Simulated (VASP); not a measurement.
# AgRh (P-6m2) in VASP: equation of state

How stiff is AgRh in PBEsol, and what volume does it want? The cell is scaled to several volumes.

Everything below comes from runs of VASP 6.6.1. Logs are shortened: lines on timing, memory, paths and dates and some standing lists are left out, and cuts for length are marked.

### Step 1. Starting point

Symmetry: P-6m2, No. 187, hexagonal system. Conventional cell: a = 2.778 Å, b = 2.778 Å, c = 4.809 Å, α = 90.00°, β = 90.00°, γ = 120.00°. Ag (site symmetry -6m2) is surrounded by 6 Ag at 2.78 Å and 6 Rh at 2.89 Å. Around Rh (site symmetry -6m2) lie 6 Rh at 2.78 Å and 6 Ag at 2.89 Å.

The cell comes from a database or a generator and needn't be the stable form of this composition.

### Step 2. Equation of state, PBEsol, 15.10 Å³/atom (volume scaled by 0.94)

Contents of INCAR:

```
  ALGO = Normal
  EDIFF = 1E-7
  ENCUT = 520
  GGA = PS
  ISIF = 2
  ISMEAR = -1
  LASPH = True
  LCHARG = False
  LREAL = False
  LWAVE = False
  NBANDS = 20
  NELM = 60
  PREC = Accurate
  SIGMA = 0.05
```

Contents of KPOINTS:

```
k-points
0
Gamma
  11 11 6
```

Contents of POSCAR:

```
AgRh
1.0
    2.7208868163      0.0000000000      0.0000000000
   -1.3604434081      2.3563571037      0.0000000000
    0.0000000000      0.0000000000      4.7104397215
Ag Rh
1 1
Direct
    0.0000000000      0.0000000000      0.5000000000
    0.6666666667      0.3333333333      0.0000000000
```

Potentials or basis: VASP PAW PBE potentials, release 64 (Ag, Rh_pv).

Command:

```bash
$ cat potpaw_PBE.64/Ag/POTCAR potpaw_PBE.64/Rh_pv/POTCAR > POTCAR
$ mpirun -np 1 vasp_std > vasp.out
```

OUTCAR:

```text
EDIFF = 1E-7
   ENCUT = 520
   GGA = PS
   ISIF = 2
   ISMEAR = -1
   LASPH = True
   LREAL = False
   NELM = 60
   PREC = Accurate

 Found     64 irreducible k-points:

 Following reciprocal coordinates:
            Coordinates               Weight
  0.000000  0.000000  0.000000      1.000000
  0.090909  0.000000  0.000000      6.000000
  0.181818  0.000000  0.000000      6.000000
  0.272727  0.000000  0.000000      6.000000
  0.363636  0.000000  0.000000      6.000000
  0.454545  0.000000  0.000000      6.000000
   k-points           NKPTS =     64   k-points in BZ     NKDIM =     64   number of bands    NBANDS=     20
   number of dos      NEDOS =    301   number of ions     NIONS =      2
   total plane-waves  NPLWV =  14400
   dimension x,y,z NGX =    20 NGY =   20 NGZ =   36
   dimension x,y,z NGXF=    40 NGYF=   40 NGZF=   72
   ions per type =               1   1
   NGX,Y,Z   is equivalent  to a cutoff of  12.22, 12.22, 12.71 a.u.
   NGXF,Y,Z  is equivalent  to a cutoff of  24.44, 24.44, 25.41 a.u.
 SYSTEM =  unknown system
   PREC   = accura    normal or accurate (medium, high low for compatibility)
   ISTART =      0    job   : 0-new  1-cont  2-samecut
   ICHARG =      2    charge: 1-file 2-atom 10-const
   ISPIN  =      1    spin polarized calculation?
   LNONCOLLINEAR =      F non collinear calculations
   LSORBIT =      F    spin-orbit coupling
   LASPH  =      T    aspherical Exc in radial PAW
   ENCUT  =  520.0 eV  38.22 Ry    6.18 a.u.   5.06  5.06  8.76*2*pi/ulx,y,z
   NELM   =     60;   NELMIN=  2; NELMDL= -5     # of ELM steps
   EDIFF  = 0.1E-06   stopping-criterion for ELM
   LREAL  =      F    real-space projection
   EDIFFG = 0.1E-05   stopping-criterion for IOM
   NSW    =      0    number of steps for IOM
   IBRION =     -1    ionic relax: 0-MD 1-quasi-New 2-CG
   NFREE  =      0    steps in history (QN), initial steepest desc. (CG)
   ISIF   =      2    stress and relaxation
   ISYM   =      2    0-nonsym 1-usesym 2-fastsym
   POTIM  = 0.5000    time-step for ionic-motion
   TEBEG  =    0.0;   TEEND  =   0.0 temperature during run
   PSTRESS=    0.0 pullay stress
   NELECT =      26.0000    total number of electrons
   NUPDOWN=      -1.0000    fix difference up-down
   EMIN   =  10.00;   EMAX   =-10.00  energy-range for DOS
   EFERMI =   0.00;   METHOD = LEGACY
   ISMEAR =    -1;   SIGMA  =   0.05  broadening in eV -4-tet -1-fermi 0-gaus
   EFERMI_NEDOS =   21; number of points for ismear=-14 and -15
   IALGO  =     38    algorithm
   IMIX   =      4    mixing-type and parameters
     AMIX     =   0.40;   BMIX     =  1.00
     AMIX_MAG =   1.60;   BMIX_MAG =  1.00
  volume/ion in A,a.u.               =      15.10       101.90
  Fermi-wavevector in a.u.,A,eV,Ry     =   1.557381  2.943024 33.000064  2.425436
  Thomas-Fermi vector in A             =   2.661040
   LORBIT       =      0    0 simple, 1 ext, 2 COOP (PROOUT), +10 PAW based schemes
   GGA     = PS    functional components
   LHFCALC =     F    Hartree Fock is set to
   AEXX    =    0.0000 exact exchange contribution
   IVDW    =     0    specifies the selected vdW correction
   LEPSILON=     F    determine dielectric tensor
   LRPA    =     F    only Hartree local field effects (RPA)
 non-spin polarized calculation
  energy-cutoff  :      520.00
  volume of cell :       30.20
 maximum number of plane-waves:       829
   NGX = 11   NGY = 11   NGZ = 17

 number of electron      26.0000004 magnetization

 Free energy of the ion-electron system (eV)
  ---------------------------------------------------
  ext. energy  EPLUGINS =         0.00000000
  ---------------------------------------------------
  free energy    TOTEN  =       -10.90550631 eV

  energy without entropy =      -10.88188588  energy(sigma->0) =      -10.89369609

 E-fermi :   9.5947     XC(G=0): -13.3715

 val. band max:        9.5703900604   @ k =   0.0000   0.0000   0.0000
 cond. band min:       9.6171451074   @ k =   0.2727   0.0000   0.0000
 fundamental gap:      0.0467550470
 Fermi energy:         9.5947401844

 k-point     1 :       0.0000    0.0000    0.0000
  band No.  band energies     occupation
      1     -36.1327      2.00000
      2     -36.0801      2.00000
      3     -36.0801      2.00000
      4       1.9240      2.00000
      5       3.4733      2.00000
      6       5.1393      2.00000
[... 12 lines left out ...]
     19      28.5879      0.00000
     20      31.0098      0.00000

 k-point     2 :       0.0909    0.0000    0.0000
  band No.  band energies     occupation
      1     -36.1272      2.00000
      2     -36.1205      2.00000
      3     -36.0897      2.00000
      4       2.1980      2.00000
      5       3.6423      2.00000
      6       5.0216      2.00000
[... 12 lines left out ...]
     19      28.3113      0.00000
     20      30.0103      0.00000

 k-point     3 :       0.1818    0.0000    0.0000
  band No.  band energies     occupation
      1     -36.2281      2.00000
      2     -36.1155      2.00000
      3     -36.1126      2.00000
      4       2.9289      2.00000
      5       4.0003      2.00000
      6       4.8713      2.00000
[... 12 lines left out ...]
     19      28.0733      0.00000
     20      28.1673      0.00000

 k-point     4 :       0.2727    0.0000    0.0000
  band No.  band energies     occupation
      1     -36.3671      2.00000
      2     -36.1492      2.00000
      3     -36.0934      2.00000
      4       3.5422      2.00000
      5       4.2459      2.00000
      6       4.8006      2.00000
[... 12 lines left out ...]
     19      26.1804      0.00000
     20      28.0523      0.00000

 k-point     5 :       0.3636    0.0000    0.0000
  band No.  band energies     occupation
      1     -36.4931      2.00000
      2     -36.1800      2.00000
      3     -36.0758      2.00000
      4       3.4174      2.00000
      5       4.2721      2.00000
      6       4.5236      2.00000
[... 12 lines left out ...]
     19      24.2267      0.00000
     20      25.2007      0.00000

 k-point     6 :       0.4545    0.0000    0.0000
  band No.  band energies     occupation
      1     -36.5672      2.00000
      2     -36.1982      2.00000
      3     -36.0652      2.00000
      4       3.2525      2.00000
      5       3.9932      2.00000
      6       4.5562      2.00000
[... 12 lines left out ...]
     19      22.6818      0.00000
     20      22.8709      0.00000

 [... further k-points ...]

------------------------ aborting loop because EDIFF is reached ----------------------------------------

  FORCE on cell =-STRESS in cart. coord.  units (eV):
  Direction    XX          YY          ZZ          XY          YZ          ZX
  --------------------------------------------------------------------------------------
  -------------------------------------------------------------------------------------
  Total       -0.0866655     -0.0866655     -0.4444895     -0.0000000     -0.0000000      0.0000000
  in kB       -4.5977324     -4.5977324    -23.5808301     -0.0000000     -0.0000000      0.0000000
  external PRESSURE =     -10.9254316 kB  Pullay stress =       0.0000000 kB

 VOLUME and BASIS-vectors are now :
 -----------------------------------------------------------------------------
  energy-cutoff  :      520.00
  volume of cell :       30.20
      direct lattice vectors                 reciprocal lattice vectors
     2.720886816  0.000000000  0.000000000     0.367527232  0.212191946  0.000000000
    -1.360443408  2.356357104  0.000000000     0.000000000  0.424383893  0.000000000
     0.000000000  0.000000000  4.710439722     0.000000000  0.000000000  0.212294405

 POSITION                                       TOTAL-FORCE (eV/Angst)
 -----------------------------------------------------------------------------------
      0.00000      0.00000      2.35522        -0.000000      0.000000      0.000000
      1.36044      0.78545      0.00000         0.000000     -0.000000      0.000000
 -----------------------------------------------------------------------------------
    total drift:                                0.000000     -0.000000      0.000000

  FREE ENERGIE OF THE ION-ELECTRON SYSTEM (eV)
  ---------------------------------------------------
  free  energy   TOTEN  =       -10.9055063052 eV

  energy  without entropy=      -10.8818858753  energy(sigma->0) =      -10.89369609
```

Run time: 18 s. Hardware: 1 thread of Intel Xeon Platinum 8488C (Sapphire Rapids), shared host; peak memory 0.16 GiB.

What came out:

| Property | Result |
| --- | --- |
| Free energy | -10.9055 eV |
| Pressure | -1.1 GPa |
| Band gap on the k mesh | none (metal or under the smearing width) |

Caveat: the PAW data sets were made with another functional, which shifts forces and pressure a little.

### Step 3. Equation of state, PBEsol, 15.42 Å³/atom (volume scaled by 0.96)

INCAR is that of step 2.

KPOINTS is that of step 2.

Contents of POSCAR:

```
AgRh
1.0
    2.7400486223      0.0000000000      0.0000000000
   -1.3700243112      2.3729517146      0.0000000000
    0.0000000000      0.0000000000      4.7436129252
Ag Rh
1 1
Direct
    0.0000000000      0.0000000000      0.5000000000
    0.6666666667      0.3333333333      0.0000000000
```

Potentials or basis: VASP PAW PBE potentials, release 64 (Ag, Rh_pv).

Command:

```bash
$ cat potpaw_PBE.64/Ag/POTCAR potpaw_PBE.64/Rh_pv/POTCAR > POTCAR
$ mpirun -np 1 vasp_std > vasp.out
```

Run time: 18 s. Hardware: 1 thread of Intel Xeon Platinum 8488C (Sapphire Rapids), shared host; peak memory 0.16 GiB.

It converged, with:

| Property | Result |
| --- | --- |
| Free energy | -10.8941 eV |
| Pressure | -4.8 GPa |
| Band gap on the k mesh | none (metal or under the smearing width) |

Caveat: the PAW data sets were made with another functional, which shifts forces and pressure a little.

### Step 4. Equation of state, PBEsol, 15.74 Å³/atom (volume scaled by 0.98)

INCAR is that of step 3.

KPOINTS is that of step 3.

Contents of POSCAR:

```
AgRh
1.0
    2.7589461066      0.0000000000      0.0000000000
   -1.3794730533      2.3893174160      0.0000000000
    0.0000000000      0.0000000000      4.7763285309
Ag Rh
1 1
Direct
    0.0000000000      0.0000000000      0.5000000000
    0.6666666667      0.3333333333      0.0000000000
```

Command:

```bash
$ cat potpaw_PBE.64/Ag/POTCAR potpaw_PBE.64/Rh_pv/POTCAR > POTCAR
$ mpirun -np 1 vasp_std > vasp.out
```

It took 18 s on 1 thread of Intel Xeon Platinum 8488C (Sapphire Rapids), shared host; peak memory 0.17 GiB.

The run converged. Its results:

```
Free energy            : -10.8689 eV
Pressure               : -8.0 GPa
Band gap on the k mesh : none (metal or under the smearing width)
```

Caveat: the PAW data sets were made with another functional, which shifts forces and pressure a little.

### Step 5. Equation of state, PBEsol, 16.39 Å³/atom (volume scaled by 1.02)

INCAR is that of step 4.

KPOINTS is that of step 4.

Contents of POSCAR:

```
AgRh
1.0
    2.7959833597      0.0000000000      0.0000000000
   -1.3979916799      2.4213926181      0.0000000000
    0.0000000000      0.0000000000      4.8404479744
Ag Rh
1 1
Direct
    0.0000000000      0.0000000000      0.5000000000
    0.6666666667      0.3333333333      0.0000000000
```

Command:

```bash
$ cat potpaw_PBE.64/Ag/POTCAR potpaw_PBE.64/Rh_pv/POTCAR > POTCAR
$ mpirun -np 1 vasp_std > vasp.out
```

Run time: 18 s. Hardware: 1 thread of Intel Xeon Platinum 8488C (Sapphire Rapids), shared host; peak memory 0.18 GiB.

The run converged. Its results:

```
Free energy            : -10.7841 eV
Pressure               : -13.2 GPa
Band gap on the k mesh : none (metal or under the smearing width)
```

Caveat: the PAW data sets were made with another functional, which shifts forces and pressure a little.

### Step 6. Equation of state, PBEsol, 16.71 Å³/atom (volume scaled by 1.04)

INCAR is that of step 5.

KPOINTS is that of step 5.

Contents of POSCAR:

```
AgRh
1.0
    2.8141396046      0.0000000000      0.0000000000
   -1.4070698023      2.4371163874      0.0000000000
    0.0000000000      0.0000000000      4.8718803355
Ag Rh
1 1
Direct
    0.0000000000      0.0000000000      0.5000000000
    0.6666666667      0.3333333333      0.0000000000
```

Potentials or basis: VASP PAW PBE potentials, release 64 (Ag, Rh_pv).

Command:

```bash
$ cat potpaw_PBE.64/Ag/POTCAR potpaw_PBE.64/Rh_pv/POTCAR > POTCAR
$ mpirun -np 1 vasp_std > vasp.out
```

Wall time 18 s (1 thread of Intel Xeon Platinum 8488C (Sapphire Rapids), shared host); peak memory 0.18 GiB.

Results (log left out):

```
Free energy            : -10.7274 eV
Pressure               : -15.3 GPa
Band gap on the k mesh : none (metal or under the smearing width)
```

Caveat: the PAW data sets were made with another functional, which shifts forces and pressure a little.

### Step 7. Equation of state, PBEsol, 17.03 Å³/atom (volume scaled by 1.06)

INCAR is that of step 6.

KPOINTS is that of step 6.

Contents of POSCAR:

```
AgRh
1.0
    2.8320645439      0.0000000000      0.0000000000
   -1.4160322720      2.4526398402      0.0000000000
    0.0000000000      0.0000000000      4.9029122571
Ag Rh
1 1
Direct
    0.0000000000      0.0000000000      0.5000000000
    0.6666666667      0.3333333333      0.0000000000
```

Potentials or basis: VASP PAW PBE potentials, release 64 (Ag, Rh_pv).

Command:

```bash
$ cat potpaw_PBE.64/Ag/POTCAR potpaw_PBE.64/Rh_pv/POTCAR > POTCAR
$ mpirun -np 1 vasp_std > vasp.out
```

OUTCAR:

```text
EDIFF = 1E-7
   ENCUT = 520
   GGA = PS
   ISIF = 2
   ISMEAR = -1
   LASPH = True
   LREAL = False
   NELM = 60
   PREC = Accurate

 Found     64 irreducible k-points:

 Following reciprocal coordinates:
            Coordinates               Weight
  0.000000  0.000000  0.000000      1.000000
  0.090909  0.000000  0.000000      6.000000
  0.181818 -0.000000  0.000000      6.000000
  0.272727  0.000000  0.000000      6.000000
  0.363636  0.000000  0.000000      6.000000
[... 215 lines left out ...]
------------------------ aborting loop because EDIFF is reached ----------------------------------------

  FORCE on cell =-STRESS in cart. coord.  units (eV):
  Direction    XX          YY          ZZ          XY          YZ          ZX
  --------------------------------------------------------------------------------------
  -------------------------------------------------------------------------------------
  Total       -3.7107824     -3.7107824     -3.4608343      0.0000000     -0.0000000     -0.0000000
  in kB     -174.5761929   -174.5761929   -162.8172246      0.0000000     -0.0000000     -0.0000000
  external PRESSURE =    -170.6565368 kB  Pullay stress =       0.0000000 kB

 VOLUME and BASIS-vectors are now :
 -----------------------------------------------------------------------------
  energy-cutoff  :      520.00
  volume of cell :       34.06
      direct lattice vectors                 reciprocal lattice vectors
     2.832064544  0.000000000  0.000000000     0.353099297  0.203861974  0.000000000
    -1.416032272  2.452639840  0.000000000     0.000000000  0.407723949  0.000000000
     0.000000000  0.000000000  4.902912257     0.000000000  0.000000000  0.203960411

 POSITION                                       TOTAL-FORCE (eV/Angst)
 -----------------------------------------------------------------------------------
      0.00000      0.00000      2.45146        -0.000000      0.000000      0.000000
      1.41603      0.81755      0.00000         0.000000      0.000000      0.000000
 -----------------------------------------------------------------------------------
    total drift:                               -0.000000      0.000000      0.000000

  FREE ENERGIE OF THE ION-ELECTRON SYSTEM (eV)
  ---------------------------------------------------
  free  energy   TOTEN  =       -10.6629259549 eV

  energy  without entropy=      -10.6355704177  energy(sigma->0) =      -10.64924819
```

OSZICAR:

```text
N       E                     dE             d eps       ncg     rms          rms(c)
DAV:   1     0.213911506395E+03    0.21391E+03   -0.15616E+04  2568   0.138E+03
DAV:   2    -0.733069630095E+01   -0.22124E+03   -0.21471E+03  2656   0.371E+02
DAV:   3    -0.115553660769E+02   -0.42247E+01   -0.41963E+01  2880   0.576E+01
DAV:   4    -0.115788408427E+02   -0.23475E-01   -0.23472E-01  2820   0.427E+00
DAV:   5    -0.115791817461E+02   -0.34090E-03   -0.34090E-03  2904   0.539E-01    0.863E+00
DAV:   6    -0.107109574606E+02    0.86822E+00   -0.31267E+00  2740   0.198E+01    0.516E+00
DAV:   7    -0.106879737128E+02    0.22984E-01   -0.41781E-01  2704   0.629E+00    0.225E+00
DAV:   8    -0.106706553512E+02    0.17318E-01   -0.18128E-01  2692   0.421E+00    0.172E+00
DAV:   9    -0.106630036245E+02    0.76517E-02   -0.24749E-02  2820   0.139E+00    0.114E-01
DAV:  10    -0.106629401216E+02    0.63503E-04   -0.75328E-04  2804   0.178E-01    0.461E-02
DAV:  11    -0.106629264376E+02    0.13684E-04   -0.94304E-05  2852   0.885E-02    0.745E-03
DAV:  12    -0.106629260158E+02    0.42178E-06   -0.17199E-06  2840   0.142E-02    0.318E-03
DAV:  13    -0.106629259549E+02    0.60861E-07   -0.19862E-07  2360   0.428E-03
   1 F= -.10662926E+02 E0= -.10649248E+02  d E =-.273555E-01
```

stdout:

```text
POSCAR found type information on POSCAR AgRh
 POSCAR found :  2 types and       2 ions
 scaLAPACK will be used
 -----------------------------------------------------------------------------
|                                                                             |
|                                                                             |
|     You enforced a specific xc type in the INCAR file but a different       |
|     I HOPE YOU KNOW WHAT YOU ARE DOING!                                     |
|                                                                             |
 -----------------------------------------------------------------------------

 LDA part: xc-table for (Slater+PW92), standard interpolation
 POSCAR, INCAR and KPOINTS ok, starting setup
 FFT: planning ... GRIDC
 FFT: planning ... GRID_SOFT
 FFT: planning ... GRID
 WAVECAR not read
 entering main loop
```

Run time: 18 s. Hardware: 1 thread of Intel Xeon Platinum 8488C (Sapphire Rapids), shared host; peak memory 0.18 GiB.

What came out:

| Property | Result |
| --- | --- |
| Free energy | -10.6629 eV |
| Pressure | -17.1 GPa |
| Band gap on the k mesh | none (metal or under the smearing width) |

Caveat: the PAW data sets were made with another functional, which shifts forces and pressure a little.

### Step 8. Equation of state, PBEsol

Potentials or basis: VASP PAW PBE potentials, release 64 (Ag, Rh_pv).

This step only gathers the single runs of the series.

What came out:

- Equilibrium volume: 15.02 Å³/atom (rough: see the caveat)
- Bulk modulus at fixed shape and positions: 190 GPa (rough)

Energy against volume, from the lowest point:
```tsv
volume (Å³/atom)	energy (meV/atom)
15.100	0.00
15.421	5.72
15.743	18.30
16.064	36.90
16.385	60.71
16.707	89.04
17.028	121.29
```

Caveat: the minimum lies near or beyond the end of the volumes run; the cell was scaled at fixed shape and fractional positions, which overstates the stiffness of a crystal with free parameters, most of all of layers and chains; the PAW data sets were made with another functional, which shifts forces and pressure a little.
